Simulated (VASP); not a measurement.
# Absorption of TePb from time-dependent hybrids, part 3 of 4

Aim: the absorption of TePb from time-dependent DFT with and without exact exchange. The cell is of the rock-salt type, one of the forms listed for this formula. The start is a cell from a database of measured crystal structures.

VASP 6.6.1, plane waves and PAW; the level of theory is named at each step.

So far, lowest excitation (eV): step 4 (casida equation on LDA, time-dependent LDA, Casida form) 0.637; step 5 (random-phase approximation on LDA, RPA spectrum on LDA) 0.639.

## Step 7: Ground state at HSE06

This step: HSE06; plane waves and PAW (Pb_d, Te) (VASP 6.6.1).

Many-body steps start from the orbitals of a self-consistent run, here HSE06. EDIFF is tight for accurate orbitals, and a narrow smearing avoids fractional occupations.

Contents of INCAR:

```
SYSTEM = TePb
PREC = Accurate
ENCUT = 300
EDIFF = 1E-08
NELM = 100
ISMEAR = 0
SIGMA = 0.01
LREAL = .FALSE.
ALGO = Normal
LHFCALC = .TRUE.
AEXX = 0.25
GGA = PE
HFSCREEN = 0.2
LASPH = .TRUE.
NBANDS = 16
PRECFOCK = Fast
LORBIT = 11
LWAVE = .TRUE.
LCHARG = .FALSE.
KPAR = 8
```

Contents of POSCAR:

```
TePb
1.0
    0.0000000000      3.2310000000      3.2310000000
    3.2310000000      0.0000000000      3.2310000000
    3.2310000000      3.2310000000      0.0000000000
Pb Te
1 1
Direct
    0.0000000000      0.0000000000      0.0000000000
    0.5000000000      0.5000000000      0.5000000000
```

Contents of KPOINTS:

```
Automatic mesh
0
Gamma
6 6 6
0 0 0
```

PAW data sets: Pb_d and Te (PBE family, release 64).

The WAVECAR or CHGCAR of an earlier step is read.

On the command line:

```sh
mpirun -np 8 vasp_std
```

Output:

```text
[banner, memory and clock lines left out]
running    8 mpi-ranks, on    1 nodes
 distrk:  each k-point on    1 cores,    8 groups
 distr:  one band on    1 cores,    1 groups

 POSCAR found type information on POSCAR PbTe
 POSCAR found :  2 types and       2 ions
 [... a notice as in an earlier step ...]

 LDA part: xc-table for (Slater+PW92), standard interpolation
 found WAVECAR, reading the header
 POSCAR, INCAR and KPOINTS ok, starting setup
 FFT: planning ... GRIDC
 FFT: planning ... GRID_SOFT
 FFT: planning ... GRID
 reading WAVECAR
 the WAVECAR file was read successfully
 initial charge from wavefunction
 entering main loop
       N       E                     dE             d eps       ncg     rms          rms(c)
DAV:   1    -0.900471162133E+01   -0.90047E+01   -0.18829E+00   552   0.157E+01    0.946E+00
DAV:   2    -0.901097018355E+01   -0.62586E-02   -0.63261E-02   664   0.212E+00    0.630E+00
DAV:   3    -0.900607824665E+01    0.48919E-02   -0.64980E-03   712   0.109E+00    0.377E+00
DAV:   4    -0.900505997477E+01    0.10183E-02   -0.21190E-03   688   0.507E-01    0.226E+00
DAV:   5    -0.900491516789E+01    0.14481E-03   -0.48322E-04   744   0.223E-01    0.137E+00
DAV:   6    -0.900487455923E+01    0.40609E-04   -0.57531E-05   720   0.897E-02    0.819E-01
DAV:   7    -0.900485967370E+01    0.14886E-04   -0.10326E-05   672   0.382E-02    0.486E-01
DAV:   8    -0.900485646047E+01    0.32132E-05   -0.36259E-06   640   0.176E-02    0.288E-01
DAV:   9    -0.900485607824E+01    0.38223E-06   -0.11048E-06   696   0.845E-03    0.171E-01
DAV:  10    -0.900485609165E+01   -0.13412E-07   -0.35685E-07   672   0.463E-03    0.102E-01
DAV:  11    -0.900485689291E+01   -0.80126E-06   -0.15294E-07   704   0.290E-03    0.604E-02
DAV:  12    -0.900485724647E+01   -0.35356E-06   -0.56502E-08   664   0.181E-03    0.360E-02
DAV:  13    -0.900485738378E+01   -0.13731E-06   -0.20760E-08   640   0.115E-03    0.215E-02
DAV:  14    -0.900485747573E+01   -0.91952E-07   -0.83557E-09   424   0.860E-04    0.130E-02
DAV:  15    -0.900485751113E+01   -0.35399E-07   -0.42916E-09   360   0.656E-04    0.791E-03
DAV:  16    -0.900485754197E+01   -0.30840E-07   -0.19394E-09   352   0.446E-04    0.478E-03
DAV:  17    -0.900485756744E+01   -0.25467E-07   -0.92107E-10   352   0.398E-04    0.290E-03
DAV:  18    -0.900485758174E+01   -0.14303E-07   -0.59564E-10   344   0.337E-04    0.175E-03
DAV:  19    -0.900485759047E+01   -0.87352E-08   -0.37557E-10   352   0.309E-04
   1 F= -.90048576E+01 E0= -.90048576E+01  d E =-.764018E-14
 writing wavefunctions
```

Run time: 3.6 min. Hardware: 8 MPI ranks of Intel Xeon Platinum 8488C (Sapphire Rapids), shared host; peak memory 2 GiB; 23 min of CPU time.

OUTCAR, selected parts (step 7):

```text
   k-points           NKPTS =     16   k-points in BZ     NKDIM =    216   number of bands    NBANDS=     16

   NELECT =      20.0000    total number of electrons

  exchange ACFDT corr.  =         0.00000000  see jH, gK, PRB 81, 115126

 E-fermi :   5.4026

 k-point     1 :       0.0000    0.0000    0.0000
  band No.  band energies     occupation
    ...
      6      -7.9420      2.00000
      7      -0.5876      2.00000
      8       3.7550      2.00000
      9       3.7550      2.00000
     10       3.7550      2.00000
     11      10.1221      0.00000
     12      10.1221      0.00000
     13      10.1221      0.00000
     14      11.7293      0.00000
     15      11.7293      0.00000
    ...

 POSITION                                       TOTAL-FORCE (eV/Angst)
 -----------------------------------------------------------------------------------
      0.00000      0.00000      0.00000         0.000000      0.000000      0.000000
      3.23100      3.23100      3.23100        -0.000000      0.000000     -0.000000
 -----------------------------------------------------------------------------------
    total drift:                               -0.000000      0.000000      0.000001

  FREE ENERGIE OF THE ION-ELECTRON SYSTEM (eV)
  ---------------------------------------------------
  free  energy   TOTEN  =        -9.0048575905 eV

  energy  without entropy=       -9.0048575905  energy(sigma->0) =       -9.00485759

[... 7 parts as in an earlier step ...]

[... 9 further parts left out ...]
```

The PAW data sets were made with PBE, which is usual practice but a small mismatch for other functionals.

This step gave:

```yaml
free_energy_toten: -9.005 eV
fermi_energy: 5.403 eV
gap_on_the_k_mesh: 1.089 eV
least_direct_gap_on_the_k_mesh: 1.089 eV
```

## Step 8: Empty bands, functional HSE06

ALGO = Exact diagonalises the converged Hamiltonian in one step, and LOPTICS writes the k-derivatives of the orbitals (WAVEDER), which give the transition dipoles.

Contents of INCAR:

```
SYSTEM = TePb
PREC = Accurate
ENCUT = 300
ISMEAR = 0
SIGMA = 0.01
LREAL = .FALSE.
LHFCALC = .TRUE.
AEXX = 0.25
GGA = PE
HFSCREEN = 0.2
LASPH = .TRUE.
NBANDS = 32
PRECFOCK = Fast
ALGO = Exact
NELM = 1
LWAVE = .TRUE.
LCHARG = .FALSE.
LOPTICS = .TRUE.
NEDOS = 1000
CSHIFT = 0.1
```

POSCAR is that of step 7.

KPOINTS is that of step 7.

The WAVECAR or CHGCAR of an earlier step is read.

On the command line:

```sh
mpirun -np 8 vasp_std
```

Output:

```text
[banner, memory and clock lines left out]
running    8 mpi-ranks, on    1 nodes
[...]
[... a notice as in an earlier step ...]

 LDA part: xc-table for (Slater+PW92), standard interpolation
 found WAVECAR, reading the header
  number of bands has changed, file:    16 present:    32
  trying to continue reading WAVECAR, but it might fail
 POSCAR, INCAR and KPOINTS ok, starting setup
[...]
reading WAVECAR
 random initialization beyond band           16
 the WAVECAR file was read successfully
 initial charge from wavefunction
 entering main loop
       N       E                     dE             d eps       ncg     rms          rms(c)
DIA:   1    -0.900485760559E+01   -0.90049E+01    0.00000E+00     0   0.000E+00
   1 F= -.90048576E+01 E0= -.90048576E+01  d E =-.182517E-11
 writing wavefunctions
 optical routines
 imaginary and real dielectric function
 recalculating local potential from charge density
 direction            1
 direction            2
 direction            3
```

It took 19 min on 8 MPI ranks; peak memory 2.3 GiB.

Parts of OUTCAR (step 8):

```text
 POSITION                                       TOTAL-FORCE (eV/Angst)
 -----------------------------------------------------------------------------------
      0.00000      0.00000      0.00000         0.000000     -0.000000      0.000000
      3.23100      3.23100      3.23100        -0.000000      0.000000     -0.000000
 -----------------------------------------------------------------------------------
    total drift:                                0.000001      0.000001      0.000001

  FREE ENERGIE OF THE ION-ELECTRON SYSTEM (eV)
  ---------------------------------------------------
  free  energy   TOTEN  =        -9.0048576056 eV

  energy  without entropy=       -9.0048576056  energy(sigma->0) =       -9.00485761

[... 2 parts as in an earlier step ...]

[... 1 further part left out ...]
[key lines of the parts left out:]
E-fermi :   5.3965
```

## Step 9: Casida equation on HSE06

This step: time-dependent HSE06, Casida form; plane waves and PAW (Pb_d, Te) (VASP 6.6.1).

The Casida equation, in the Tamm-Dancoff approximation (ANTIRES = 0), couples the pairs by a local exchange-correlation kernel and by exact exchange, which attracts electron and hole.

Contents of INCAR:

```
SYSTEM = TePb
PREC = Accurate
ENCUT = 300
ISMEAR = 0
SIGMA = 0.01
LREAL = .FALSE.
LHFCALC = .TRUE.
AEXX = 0.25
GGA = PE
HFSCREEN = 0.2
LASPH = .TRUE.
NBANDS = 32
PRECFOCK = Fast
ALGO = TDHF
NBANDSO = 4
NBANDSV = 6
OMEGAMAX = 25
NEDOS = 1000
CSHIFT = 0.1
LWAVE = .FALSE.
LCHARG = .FALSE.
ANTIRES = 0
LFXC = .TRUE.
LADDER = .TRUE.
```

POSCAR is that of step 8.

KPOINTS is that of step 8.

The run starts from files that an earlier step left in the folder.

On the command line:

```sh
mpirun -np 8 vasp_std
```

Output:

```text
[banner, memory and clock lines left out]
 LDA part: xc-table for (Slater+PW92), standard interpolation
 found WAVECAR, reading the header
 POSCAR, INCAR and KPOINTS ok, starting setup
 FFT: planning ... GRIDC
 FFT: planning ... GRID_SOFT
 FFT: planning ... GRID
 reading WAVECAR
 the WAVECAR file was read successfully
 initial charge from wavefunction
 available memory per node:     64.06 GB, setting MAXMEM to     65601

 The Fermi energy was updated, please check that it is located mid-gap
 values below the HOMO (VB) or above the LUMO (CB) will cause erroneous energies
 E-fermi :   5.8985

 the WAVEDER file was read successfully
 responsefunction array rank=     448
 LDA part: xc-table for (Slater+PW92), standard interpolation

 Doing            0  frequencies on each core in blocks of            0
 parallelization over k-points
 Using distributed matrix
 Using distributed eigensolver
 allocating two-electron 4 orbital integral table    4    6    4    6
 BSE setting up matrix
 available memory per node:     63.85 GB, setting MAXMEM to     65384
 Calculate matrix elements of the BSE Hamiltonian:
 Workload is divided into blocks of two-electron 4 orbital integrals computed in
  parallel.
 Each block/integral has dimensions  of (   4,   6,   4,   6) orbitals
 Total number of blocks/integrals:                23436
 Number of spins:                                     1
 Number of kpoints:                                 216
 Spin channel:                                        1
  Number of blocks of unoccupied bands:               1
  Number of blocks of occupied bands:                 1
 Number of rows/columns of blocks:                  216

                                                        Time (sec)
               Integrals                 Ranks       Real         CPU
  [         1 -       1728/     23436]     8         2.27        0.00
  [      1729 -       3456/     23436]     8         4.17        0.00
  [      3457 -       5184/     23436]     8         6.38        0.00
  [      5185 -       6912/     23436]     8         8.61        0.00
  [      6913 -       8640/     23436]     8        10.42        0.00
  [      8641 -      10368/     23436]     8        12.73        0.00
  [     10369 -      12096/     23436]     8        14.89        0.00
  [     12097 -      13824/     23436]     8        17.62        0.00
  [     13825 -      15552/     23436]     8        20.14        0.00
  [     15553 -      17280/     23436]     8        22.39        0.00
  [     17281 -      19008/     23436]     8        24.74        0.00
  [     19009 -      20736/     23436]     8        27.20        0.00
  [     20737 -      22464/     23436]     8        29.59        0.00
  [     22465 -      23328/     23436]     8        30.77        0.00
  [     23329 -      23436/     23436]     8        30.97        0.00

[... 5 parts as in an earlier step ...]
```

Elapsed: 68 s, on 8 MPI ranks; peak memory 3.8 GiB.

From OUTCAR (step 9):

```text
   NELECT =      20.0000    total number of electrons

 E-fermi :   5.8985

[... 8 parts as in an earlier step ...]

[... 2 further parts left out ...]
```

This step gave:

```
lowest excitation                     : 1.073 eV
direct gap less the lowest excitation : 0.01560 eV
```

The imaginary dielectric function, xx has structure finer than the step of the table below, so its rows give means over 0.5 eV, whole bins alone (the curve runs from 0 to 25 eV). Peaks (eV: height): 1.63: 29.9, 2.38: 95.9.

From 4 filled and 6 empty bands alone, without any pair above OMEGAMAX = 25 eV, so strength is missing wherever others contribute; lines are broadened by CSHIFT, which also makes the tail under the first line. The imaginary dielectric function, xx by photon energy; means over each step:

photon energy (eV), imaginary dielectric function, xx and a bar:
```
      0.5        0.6 
      1.0        3.1 ##
      1.5       14.5 ########
      2.0       30.9 ################
      2.5       57.8 ##############################
      3.0       19.3 ##########
      3.5        8.2 ####
      4.0        4.6 ##
      4.5        3.2 ##
      5.0        2.5 #
      5.5        1.8 #
      6.0        3.0 ##
      6.5        2.7 #
      7.0        4.8 ##
      7.5        3.9 ##
      8.0        3.3 ##
      8.5        2.9 ##
      9.0        1.3 #
      9.5        1.5 #
     10.0        1.3 #
     10.5        1.2 #
     11.0        1.8 #
     11.5        1.0 #
     12.0        0.5 
     12.5        0.6 
     13.0        0.6 
     13.5        0.5 
     14.0        0.2 
     14.5        0.3 
     15.0        0.3 
     15.5        0.2 
     16.0        0.0 
     16.5        0.0 
     17.0        0.0 
     17.5        0.0 
     18.0        0.0 
     18.5        0.0 
     19.0        0.0 
     19.5        0.0
```

Some of the lowest 40 states alone, with states under 2.5 meV apart joined, scaled to the strongest line shown. Lines of the exciton spectrum (strongest = 100):

```
position (eV)  lines merged  oscillator strength
        1.074             4                  9.3
        1.623             3                   76
        1.627             5                  0.0
        2.159             4                  100
        2.174             6                  0.0
        2.179             2                  0.0
        2.188             3                   17
        2.193             5                  0.0
```

The lowest excitation lies at 1.073 eV, -16 meV against the direct gap of these orbitals. No second mesh in this session tests these energies, peaks and heights, and most of the distance from the gap can be the mesh's own exchange term.

(Part 3 of 4 ends here.)

[Lines on the potential files, build, host, timing and source positions are cut from VASP's logs without a mark.]

[Logs are printed without paths, hosts, clocks, repeated set-up lines and the standing remarks that a program may print on its own settings, such as how far it seeks lower states.]

[Hosts, paths, dates, database ids (printed as entryN), source tags and the programs' standing remarks are cut or masked in the printed files.]

[Pressures printed for these runs are not shown converged in the cutoff: they can be off by several GPa and have the wrong sign.]

[In band tables of VASP the shares of atoms and orbitals are scaled to a sum of 1 inside the atoms' spheres.]
